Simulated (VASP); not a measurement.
# TiPd3 (Pm-3m) in VASP: further runs, part 3 of 3

VASP 6.6.1. Earlier steps stand in the parts before.

## 4. Single point, r2SCAN

This run uses another cell than the first one, of 14.78 Å³/atom.

Input file POSCAR:

```
TiPd3
1.0
    3.8953873083      0.0000000000      0.0000000000
    0.0000000000      3.8953873083      0.0000000000
    0.0000000000      0.0000000000      3.8953873083
Ti Pd
1 3
Direct
    0.0000000000      0.0000000000      0.0000000000
    0.0000000000      0.5000000000      0.5000000000
    0.5000000000      0.0000000000      0.5000000000
    0.5000000000      0.5000000000      0.0000000000
```

Input file INCAR.step1:

```
ALGO = Normal ; EDIFF = 1E-4
ENCUT = 520 ; GGA = PE
ISMEAR = -1 ; LASPH = T
LCHARG = F ; LREAL = F
LWAVE = T ; NBANDS = 29
NELM = 60 ; PREC = Accurate
SIGMA = 0.1
```

Input file INCAR.step2:

```
ALGO = Normal ; EDIFF = 1E-7
ENCUT = 520 ; ISIF = 2
ISMEAR = -1 ; ISTART = 1
LASPH = T ; LCHARG = F
LMIXTAU = T ; LREAL = F
LWAVE = F ; METAGGA = R2SCAN
NBANDS = 29 ; NELM = 60
PREC = Accurate ; SIGMA = 0.1
```

Input file KPOINTS:

```
k-points
0
Gamma
  8 8 8
```

Potentials or basis: VASP PAW PBE potentials, release 64 (Ti_sv, Pd).

Run with:

```
cat potpaw_PBE.64/Ti_sv/POTCAR potpaw_PBE.64/Pd/POTCAR > POTCAR
cp INCAR.step1 INCAR
mpirun -np 1 vasp_std > vasp.out
cp INCAR.step2 INCAR
mpirun -np 1 vasp_std > vasp.out
```

OUTCAR:

```text
EDIFF = 1E-7
   ENCUT = 520
   ISIF = 2
   ISMEAR = -1
   ISTART = 1
   LASPH = T
   LREAL = F
   METAGGA = R2SCAN
   NELM = 60
   PREC = Accurate

 ion  position               nearest neighbor table
   1  0.000  0.000  0.000-   2 2.75   3 2.75   4 2.75   2 2.75   3 2.75   2 2.75   4 2.75   2 2.75
                             3 2.75   4 2.75   3 2.75   4 2.75
   2  0.000  0.500  0.500-   1 2.75   3 2.75   4 2.75   1 2.75   4 2.75   1 2.75   3 2.75   1 2.75
                             3 2.75   4 2.75   4 2.75   3 2.75
   3  0.500  0.000  0.500-   1 2.75   2 2.75   4 2.75   1 2.75   4 2.75   2 2.75   4 2.75   4 2.75
                             1 2.75   2 2.75   1 2.75   2 2.75
   4  0.500  0.500  0.000-   1 2.75   2 2.75   3 2.75   2 2.75   3 2.75   1 2.75   3 2.75   3 2.75
                             1 2.75   2 2.75   2 2.75   1 2.75

  LATTYP: Found a simple cubic cell.
 ALAT       =     3.8953873083

  Lattice vectors:

 A1 = (   3.8953873083,   0.0000000000,   0.0000000000)
 A2 = (   0.0000000000,   3.8953873083,   0.0000000000)
 A3 = (   0.0000000000,   0.0000000000,   3.8953873083)

Analysis of symmetry for initial positions (statically):
=====================================================================
 Subroutine PRICEL returns:
 Original cell was already a primitive cell.

 Routine SETGRP: Setting up the symmetry group for a
 simple cubic supercell.

 Subroutine GETGRP returns: Found 48 space group operations
 (whereof 48 operations were pure point group operations)
 out of a pool of 48 trial point group operations.

The static configuration has the point symmetry O_h .

Analysis of symmetry for dynamics (positions and initial velocities):
=====================================================================
 Subroutine PRICEL returns:
 Original cell was already a primitive cell.

 Routine SETGRP: Setting up the symmetry group for a
 simple cubic supercell.

 Subroutine GETGRP returns: Found 48 space group operations
 (whereof 48 operations were pure point group operations)
[... 120 lines left out ...]
   EFERMI =   0.00;   METHOD = LEGACY
   ISMEAR =    -1;   SIGMA  =   0.10  broadening in eV -4-tet -1-fermi 0-gaus
   EFERMI_NEDOS =   21; number of points for ismear=-14 and -15
   IALGO  =     38    algorithm
   IMIX   =      4    mixing-type and parameters
     AMIX     =   0.40;   BMIX     =  1.00
     AMIX_MAG =   1.60;   BMIX_MAG =  1.00
  volume/ion in A,a.u.               =      14.78        99.72
  Fermi-wavevector in a.u.,A,eV,Ry     =   1.460856  2.760617 29.036180  2.134099
  Thomas-Fermi vector in A             =   2.577256
   LORBIT       =      0    0 simple, 1 ext, 2 COOP (PROOUT), +10 PAW based schemes
   METAGGA = R2SCAN    functional components
   LHFCALC =     F    Hartree Fock is set to
   AEXX    =    0.0000 exact exchange contribution
   IVDW    =     0    specifies the selected vdW correction
   LEPSILON=     F    determine dielectric tensor
   LRPA    =     F    only Hartree local field effects (RPA)
 non-spin polarized calculation
  energy-cutoff  :      520.00
  volume of cell :       59.11
 maximum number of plane-waves:      1622
 NGX is ok and might be reduce to    30
   NGX = 15   NGY = 15   NGZ = 15

 number of electron      42.0000022 magnetization

 Free energy of the ion-electron system (eV)
  ---------------------------------------------------
  ext. energy  EPLUGINS =         0.00000000
  ---------------------------------------------------
  free energy    TOTEN  =       -84.47492178 eV

  energy without entropy =      -84.43134904  energy(sigma->0) =      -84.45313541

 E-fermi :  10.6555     XC(G=0): -14.0260

 val. band max:       10.6131029756   @ k =   0.5000   0.0000   0.0000
 cond. band min:      10.7145685322   @ k =   0.5000   0.5000   0.5000
 fundamental gap:      0.1014655566
 Fermi energy:        10.6555229478

 k-point     1 :       0.0000    0.0000    0.0000
  band No.  band energies     occupation
      1     -49.9326      2.00000
      2     -25.0965      2.00000
      3     -25.0965      2.00000
      4     -25.0965      2.00000
      5       2.5110      2.00000
      6       4.3204      2.00000
[... 757 lines left out ...]
     28      14.4354      0.00000
     29      19.6720      0.00000

 [... further k-points ...]
[... 5 lines left out ...]
  --------------------------------------------------------------------------------------
  -------------------------------------------------------------------------------------
  Total        0.1839548      0.1839548      0.1839548      0.0000000     -0.0000000      0.0000000
  in kB        4.9862020      4.9862020      4.9862020      0.0000000     -0.0000000      0.0000000
  external PRESSURE =       4.9862020 kB  Pullay stress =       0.0000000 kB

 VOLUME and BASIS-vectors are now :
 -----------------------------------------------------------------------------
  energy-cutoff  :      520.00
  volume of cell :       59.11
      direct lattice vectors                 reciprocal lattice vectors
     3.895387308  0.000000000  0.000000000     0.256713883  0.000000000  0.000000000
     0.000000000  3.895387308  0.000000000     0.000000000  0.256713883  0.000000000
     0.000000000  0.000000000  3.895387308     0.000000000  0.000000000  0.256713883

 POSITION                                       TOTAL-FORCE (eV/Angst)
 -----------------------------------------------------------------------------------
      0.00000      0.00000      0.00000         0.000000      0.000000      0.000000
      0.00000      1.94769      1.94769         0.000000      0.000000      0.000000
      1.94769      0.00000      1.94769         0.000000      0.000000      0.000000
      1.94769      1.94769      0.00000         0.000000      0.000000      0.000000
 -----------------------------------------------------------------------------------
    total drift:                                0.000000      0.000000     -0.000000

  FREE ENERGIE OF THE ION-ELECTRON SYSTEM (eV)
  ---------------------------------------------------
  free  energy   TOTEN  =       -84.4749217815 eV

  energy  without entropy=      -84.4313490406  energy(sigma->0) =      -84.45313541
```

OUTCAR.step1:

```text
EDIFF = 1E-4
   ENCUT = 520
   GGA = PE
   ISMEAR = -1
   LASPH = T
[... 999 lines left out ...]
      0.00000      0.00000      0.00000         0.000000      0.000000      0.000000
      0.00000      1.94769      1.94769         0.000000      0.000000      0.000000
      1.94769      0.00000      1.94769         0.000000      0.000000      0.000000
      1.94769      1.94769      0.00000         0.000000      0.000000      0.000000
 -----------------------------------------------------------------------------------
    total drift:                                0.000000      0.000000     -0.000000

  FREE ENERGIE OF THE ION-ELECTRON SYSTEM (eV)
  ---------------------------------------------------
  free  energy   TOTEN  =       -26.0603710623 eV

  energy  without entropy=      -26.0127114091  energy(sigma->0) =      -26.03654124
```

OSZICAR.step1:

```text
N       E                     dE             d eps       ncg     rms          rms(c)
DAV:   1     0.377506256449E+03    0.37751E+03   -0.20938E+04  2030   0.159E+03
DAV:   2    -0.693735807207E+01   -0.38444E+03   -0.36723E+03  2115   0.411E+02
DAV:   3    -0.287122785045E+02   -0.21775E+02   -0.21101E+02  2496   0.983E+01
DAV:   4    -0.294451439492E+02   -0.73287E+00   -0.72973E+00  2586   0.155E+01
DAV:   5    -0.294637354807E+02   -0.18592E-01   -0.18591E-01  2501   0.244E+00    0.155E+01
DAV:   6    -0.277954840972E+02    0.16683E+01   -0.12797E+01  2205   0.313E+01    0.162E+01
DAV:   7    -0.267986655983E+02    0.99682E+00   -0.24096E+01  2388   0.338E+01    0.716E+00
DAV:   8    -0.261007288516E+02    0.69794E+00   -0.98619E-01  2190   0.883E+00    0.256E+00
DAV:   9    -0.260914150981E+02    0.93138E-02   -0.47899E-01  2912   0.434E+00    0.166E+00
DAV:  10    -0.260620592557E+02    0.29356E-01   -0.86210E-02  2312   0.257E+00    0.394E-01
DAV:  11    -0.260613300145E+02    0.72924E-03   -0.28606E-03  2329   0.390E-01    0.290E-01
DAV:  12    -0.260603807380E+02    0.94928E-03   -0.23710E-03  2332   0.383E-01    0.417E-02
DAV:  13    -0.260603710623E+02    0.96757E-05   -0.97742E-05  1444   0.674E-02
   1 F= -.26060371E+02 E0= -.26036541E+02  d E =-.476597E-01
```

Wall time 1.8 min (1 thread of Intel Xeon 6975P-C (Granite Rapids), shared host); peak memory 0.2 GiB.

Results:

| Item | Value |
| --- | --- |
| Free energy | -84.4749 eV |
| Pressure | 0.5 GPa |
| Band gap on the k mesh | zero (bands 21 and 22 overlap by 1.33 eV) |

Levels at points of the mesh, in eV from the Fermi level:
| k point | band 17 | band 18 | band 19 | band 20 | band 21 | band 22 | band 23 | band 24 | band 25 | band 26 |
| --- | --- | --- | --- | --- | --- | --- | --- | --- | --- | --- |
| (0.00, 0.00, 0.00) | -1.12 | -0.60 | -0.60 | -0.60 | 1.28 | 1.28 | 1.85 | 1.85 | 1.85 | 2.63 |
| (0.50, 0.00, 0.00) | -2.61 | -2.48 | -2.46 | -1.65 | -0.60 | -0.04 | -0.04 | 0.70 | 0.80 | 1.79 |
| (0.50, 0.50, 0.00) | -2.91 | -2.91 | -2.44 | -2.22 | -2.05 | 0.31 | 0.31 | 0.69 | 1.51 | 1.51 |
| (0.50, 0.50, 0.50) | -0.99 | -0.99 | -0.99 | 0.06 | 0.06 | 0.06 | 0.41 | 1.02 | 1.02 | 1.02 |

Caveat: the PAW data sets were made with another functional, which shifts forces and pressure a little.

## 5. Summary

```csv
cell,k mesh,gap on the mesh (eV),pressure (GPa)
"a = 3.843 Å, 4 atoms",9 × 9 × 9,none,9.6
"a = 3.869 Å, 4 atoms",9 × 9 × 9,none,4.8
"a = 3.895 Å, 4 atoms",8 × 8 × 8,none,0.5
```

Alike in all rows: task single point; level r2SCAN; potentials or basis VASP PAW PBE potentials, release 64 (Ti_sv, Pd); no spin polarisation; cutoff (eV) 520; smearing fermi-dirac 0.1 eV.

Caveats: the pressure is far from zero, so the cell isn’t at rest at this level (at least some runs); the potentials were made for another functional, which shifts forces and pressure (at least some runs); the PAW data sets were made with another functional, which shifts forces and pressure a little (at least some runs).

Absolute energies hang on the potentials; compare differences alone.
